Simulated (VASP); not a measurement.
# Mg2Ti under changes of volume

One of the cells (20.775 Å³/atom); the others are scaled copies at fixed shape and fractional positions:

```
Ti Mg
1.0
     5.81153   -1.48987    0.00000
     5.81153    1.48987    0.00000
    -1.65028    0.00000    7.19822
Ti Mg
2 4
Direct
  0.79854 0.79854 0.38083
  0.20146 0.20146 0.61917
  0.14173 0.14173 0.02313
  0.52943 0.52943 0.31199
  0.47057 0.47057 0.68801
  0.85827 0.85827 0.97687
```

The cell comes from a database or a generator and needn't be the stable form of this composition.

| Item | Value |
| --- | --- |
| Program | VASP 6.6.1 |
| Functional | PBE |
| Potentials or basis | VASP PAW PBE potentials, release 64 (Ti_sv, Mg) |
| Cutoff | 520 eV |
| k mesh | 9 × 9 × 4 |
| Occupations | fermi-dirac, width 0.05 eV |
| Spin | no spin polarisation |

| volume (Å³/atom) | energy over the lowest point (meV/atom) | pressure (GPa) | largest force (eV/Å) |
| --- | --- | --- | --- |
| 19.146 | ? | ? | ? |
| 19.553 | 6.92 | 2.8 | 0.170 |
| 19.960 | 1.46 | 1.5 | 0.100 |
| 20.775 | 0.00 | -0.8 | 0.087 |
| 21.182 | 3.44 | -1.8 | 0.145 |
| 21.590 | 9.32 | -2.8 | 0.205 |

Task: What does the run at 19.146 Å³/atom give?

Result: Energy over the lowest point 15.95 meV/atom; pressure 4.3 GPa; largest force 0.250 eV/Å.

Worked out: A Birch-Murnaghan fit of order 3 (a polynomial in V^(-2/3)) to the other rows has its minimum at 20.46 Å³/atom with B0 = V·E''(V) = 57 GPa and B' = 3.9 at fixed shape and positions, which overstates the stiffness. It gives 15.97 meV/atom at 19.146 Å³/atom, against the run's 15.95, and -dE/dV = 4.3 GPa, against 4.3.

Energies are extrapolated to zero smearing.

Run times: 6 timed runs behind this (PBE equation of state; inputs of 6 atoms) needed 5 to 10 min of wall time each (median 9.9 min), on one MPI rank of Intel Xeon Platinum 8559C (Emerald Rapids). Launch command: `mpirun -np 1 vasp_std > vasp.out`. The hosts were shared, so the times are rough.
